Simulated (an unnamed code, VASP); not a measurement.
# Cross-check of CaF2 (Fluorite) between VASP and the unnamed code, part 2 of 2

Wanted: the spread between two codes on one cell, functional and k mesh.

VASP 6.6.1 and the unnamed code.

So far: Set-up; the unnamed code: zone-centre phonons, PBEsol with D3(BJ); VASP: zone-centre phonons, PBEsol with D3(BJ).

## 3. VASP: zone-centre phonons, PBEsol with D3(BJ) (continued)

Level of this step: PBEsol with D3(BJ); plane waves and PAW (Ca_sv, F) (VASP).

Numbers of over 12 decimals in the logs are rounded to 6 here.

OUTCAR, selected parts (step 3):

```text
ion  position               nearest neighbor table
   1  0.000  0.000  0.000-   2 2.33   3 2.33   2 2.33   2 2.33   2 2.33   3 2.33   3 2.33   3 2.33

  LATTYP: Found a face centered cubic cell.
 ALAT       =     5.3894295088

 Subroutine GETGRP returns: Found 48 space group operations
 (whereof 48 operations were pure point group operations)

The static configuration has the point symmetry O_h .

 Found     29 irreducible k-points:

   k-points           NKPTS =     29   k-points in BZ     NKDIM =     29   number of bands    NBANDS=     18

   dimension x,y,z NGX =    28 NGY =   28 NGZ =   28
   dimension x,y,z NGXF=    56 NGYF=   56 NGZF=   56

   ENCUT  =  520.0 eV  38.22 Ry    6.18 a.u.   7.09  7.09  7.09*2*pi/ulx,y,z

   NELECT =      24.0000    total number of electrons

 k-points in reciprocal lattice and weights: Automatic mesh
   0.00000000  0.00000000  0.00000000       0.002
   0.12500000  0.00000000  0.00000000       0.016
   0.25000000  0.00000000  0.00000000       0.016
   0.37500000  0.00000000  0.00000000       0.016
   0.50000000  0.00000000  0.00000000       0.008
   0.12500000  0.12500000  0.00000000       0.012
   0.25000000  0.12500000  0.00000000       0.047
   0.37500000  0.12500000  0.00000000       0.047
   0.50000000  0.12500000  0.00000000       0.047
[...]
-0.37500000  0.50000000  0.12500000       0.023
  -0.25000000  0.50000000  0.25000000       0.012

 Edisp (eV)   -0.44493

 average (electrostatic) potential at core
       1 -45.2166       2 -76.5936       3 -76.5934

 E-fermi :  -0.6530

 k-point     1 :       0.0000    0.0000    0.0000
  band No.  band energies     occupation
    ...
      8      -3.1416      2.00000
      9      -3.1328      2.00000
     10      -1.1332      2.00000
     11      -1.1291      2.00000
     12      -1.1260      2.00000
     13       6.4596      0.00000
     14       8.4037      0.00000
     15       8.4040      0.00000
     16      10.6562      0.00000
     17      10.6791      0.00000
    ...

 k-point     2 :       0.1250    0.0000    0.0000
  band No.  band energies     occupation
    ...
      8      -3.0643      2.00000
      9      -2.9931      2.00000
     10      -1.3252      2.00000
     11      -1.2063      2.00000
     12      -1.2031      2.00000
     13       6.8739      0.00000
     14       8.4397      0.00000
     15       8.4443      0.00000
     16      10.5000      0.00000
     17      10.6290      0.00000
    ...

 k-point     3 :       0.2500    0.0000    0.0000
  band No.  band energies     occupation
    ...
      8      -2.8701      2.00000
      9      -2.6573      2.00000
     10      -1.7283      2.00000
     11      -1.3979      2.00000
     12      -1.3961      2.00000
     13       7.8011      0.00000
     14       8.5248      0.00000
     15       8.5389      0.00000
     16      10.2352      0.00000
     17      10.5241      0.00000
    ...

 Edisp (eV)   -0.44493

  Total       0.00499     0.00366     0.00366     0.00000    -0.04794     0.00000
  in kB       0.20439     0.14968     0.14968     0.00000    -1.96266     0.00000
  external pressure =        0.17 kB  Pullay stress =        0.00 kB

  energy-cutoff  :      520.00
  volume of cell :       39.14
      direct lattice vectors                 reciprocal lattice vectors
     0.000000000  2.694714754  2.694714754    -0.185548396  0.185548396  0.185548396
     2.694714754  0.000000000  2.694714754     0.185548396 -0.185548396  0.185548396
     2.694714754  2.694714754  0.000000000     0.185548396  0.185548396 -0.185548396

 POSITION                                       TOTAL-FORCE (eV/Angst)
 -----------------------------------------------------------------------------------
      0.00000      0.00000      0.00000        -0.038508     -0.000000     -0.000000
      4.02707      4.04207      4.04207         0.076298     -0.000000     -0.000000
      1.34736      1.34736      1.34736        -0.037790      0.000000      0.000000
 -----------------------------------------------------------------------------------
    total drift:                               -0.000882      0.000002      0.000002

  FREE ENERGIE OF THE ION-ELECTRON SYSTEM (eV)
  ---------------------------------------------------
  free  energy   TOTEN  =       -18.3379471845 eV

  energy  without entropy=      -18.3379471845  energy(sigma->0) =      -18.33794718

 Eigenvectors and eigenvalues of the dynamical matrix
 ----------------------------------------------------

   1 f  =    9.886999 THz    62.121845 2PiTHz  329.794778 cm-1    40.889323 meV
             X         Y         Z           dx          dy          dz
      0.000000  0.000000  0.000000    -0.000000   -0.000000   -0.000000
      4.042072  4.042072  4.042072    -0.577996   -0.394467    0.101569
      1.347357  1.347357  1.347357     0.577996    0.394467   -0.101569

   2 f  =    9.886999 THz    62.121845 2PiTHz  329.794778 cm-1    40.889323 meV
             X         Y         Z           dx          dy          dz
      0.000000  0.000000  0.000000    -0.000000   -0.000000   -0.000000
      4.042072  4.042072  4.042072     0.084839    0.055870    0.699772
      1.347357  1.347357  1.347357    -0.084839   -0.055870   -0.699772

   3 f  =    9.886999 THz    62.121845 2PiTHz  329.794778 cm-1    40.889323 meV
             X         Y         Z           dx          dy          dz
      0.000000  0.000000  0.000000     0.000000    0.000000   -0.000000
      4.042072  4.042072  4.042072    -0.398401    0.584187    0.001659
      1.347357  1.347357  1.347357     0.398401   -0.584187   -0.001659

   4 f  =    8.034882 THz    50.484650 2PiTHz  268.014801 cm-1    33.229585 meV
             X         Y         Z           dx          dy          dz
      0.000000  0.000000  0.000000     0.104944    0.691242   -0.004306
      4.042072  4.042072  4.042072    -0.075880   -0.499809    0.003113
      1.347357  1.347357  1.347357    -0.075880   -0.499809    0.003113

   5 f  =    8.034882 THz    50.484650 2PiTHz  268.014801 cm-1    33.229585 meV
             X         Y         Z           dx          dy          dz
      0.000000  0.000000  0.000000     0.101095   -0.011039    0.691741
      4.042072  4.042072  4.042072    -0.073098    0.007982   -0.500169
      1.347357  1.347357  1.347357    -0.073098    0.007982   -0.500169

   6 f  =    8.034882 THz    50.484650 2PiTHz  268.014801 cm-1    33.229585 meV
             X         Y         Z           dx          dy          dz
      0.000000  0.000000  0.000000     0.683823   -0.104450   -0.101605
      4.042072  4.042072  4.042072    -0.494444    0.075524    0.073466
      1.347357  1.347357  1.347357    -0.494444    0.075524    0.073466

   7 f/i=    0.017529 THz     0.110141 2PiTHz    0.584719 cm-1     0.072496 meV
             X         Y         Z           dx          dy          dz
      0.000000  0.000000  0.000000    -0.261888    0.642861    0.171162
      4.042072  4.042072  4.042072    -0.181097    0.444543    0.118360
      1.347357  1.347357  1.347357    -0.181097    0.444543    0.118360

   8 f/i=    0.017529 THz     0.110141 2PiTHz    0.584719 cm-1     0.072496 meV
             X         Y         Z           dx          dy          dz
      0.000000  0.000000  0.000000     0.010093    0.187766   -0.689779
      4.042072  4.042072  4.042072     0.006980    0.129841   -0.476987
      1.347357  1.347357  1.347357     0.006980    0.129841   -0.476987

   9 f/i=    0.017529 THz     0.110141 2PiTHz    0.584719 cm-1     0.072496 meV
             X         Y         Z           dx          dy          dz
      0.000000  0.000000  0.000000    -0.665181   -0.250251   -0.077855
      4.042072  4.042072  4.042072    -0.459977   -0.173050   -0.053837
      1.347357  1.347357  1.347357    -0.459977   -0.173050   -0.053837

 ELASTIC MODULI CONTR FROM IONIC RELAXATION (kBar)
 Direction    XX          YY          ZZ          XY          YZ          ZX
 --------------------------------------------------------------------------------
 XX          -0.0000     -0.0000     -0.0000      0.0000     -0.0000      0.0000
 YY          -0.0000     -0.0000     -0.0000      0.0000     -0.0000      0.0000
 ZZ          -0.0000     -0.0000     -0.0000      0.0000     -0.0000      0.0000
 XY           0.0000      0.0000      0.0000   -110.2411     -0.0000      0.0000
 YZ          -0.0000     -0.0000     -0.0000     -0.0000   -110.2411     -0.0000
 ZX           0.0000      0.0000      0.0000      0.0000     -0.0000   -110.2411
 --------------------------------------------------------------------------------

 total charge
# of ion       s       p       d       tot
------------------------------------------
    1        2.024   5.874   0.239   8.137
    2        1.732   4.382   0.000   6.114
    3        1.732   4.382   0.000   6.114
--------------------------------------------------
tot          5.487  14.638   0.239  20.365

[... 3 further parts left out ...]
```

The last energy, forces, stress and levels in OUTCAR belong to the last displaced cell, not to the cell of POSCAR.

## 4. Differences

Known differences besides the PAW data sets themselves: the cutoff is 420 eV in the unnamed code and 520 eV in VASP; the unnamed code makes its cores anew for this functional, VASP keeps those of its PBE data sets; VASP leaves aspherical gradient terms in its spheres out (LASPH is not set), the unnamed code keeps them; the unnamed code takes the dispersion share of the force constants at frozen C6 weights, VASP differentiates the full forces; VASP uses finite displacements, the unnamed code perturbation theory. Total energies have different zeros and are not compared.

The two programs side by side:

| quantity | unnamed code | VASP | difference |
| --- | --- | --- | --- |
| mode 4 to 6 (cm⁻¹) | 260.9 | 268.0 | -2.66 % |
| mode 7 to 9 (cm⁻¹) | 327.8 | 329.8 | -0.61 % |

## 5. Summary of results

| Quantity | Value |
| --- | --- |
| difference in mode 4 to 6 (zone-centre phonons, PBEsol with D3(BJ)) | -2.7 % |

In words: The difference in mode 4 to 6 is -2.7 % (zone-centre phonons, PBEsol with D3(BJ)), within the 3 % picked in this series as the mark of a large difference. How closely two codes agree says nothing of how well the functional describes the real material.

Wall times of the underlying runs (PBEsol+D3(BJ), CaF2, 3 atoms, k-mesh 8×8×8), on shared hosts:

| program | run | cutoff | hardware | wall time |
| --- | --- | --- | --- | --- |
| VASP | finite displacements | 520 eV | 2 MPI ranks of Intel Xeon Platinum 8488C (Sapphire Rapids) | not given |
| unnamed code | DFPT phonons | 420 eV | 4 threads of Intel Xeon Platinum 8488C (Sapphire Rapids) | 2.3 s |

[Lines on the potential files, build, host, timing and source positions are cut from VASP's logs without a mark.]

[Logs are printed without paths, hosts, clocks, repeated set-up lines and the standing remarks that a program may print on its own settings, such as how far it seeks lower states.]

[Hosts, paths, dates, database ids (printed as entryN), source tags and the programs' standing remarks are cut or masked in the printed files.]
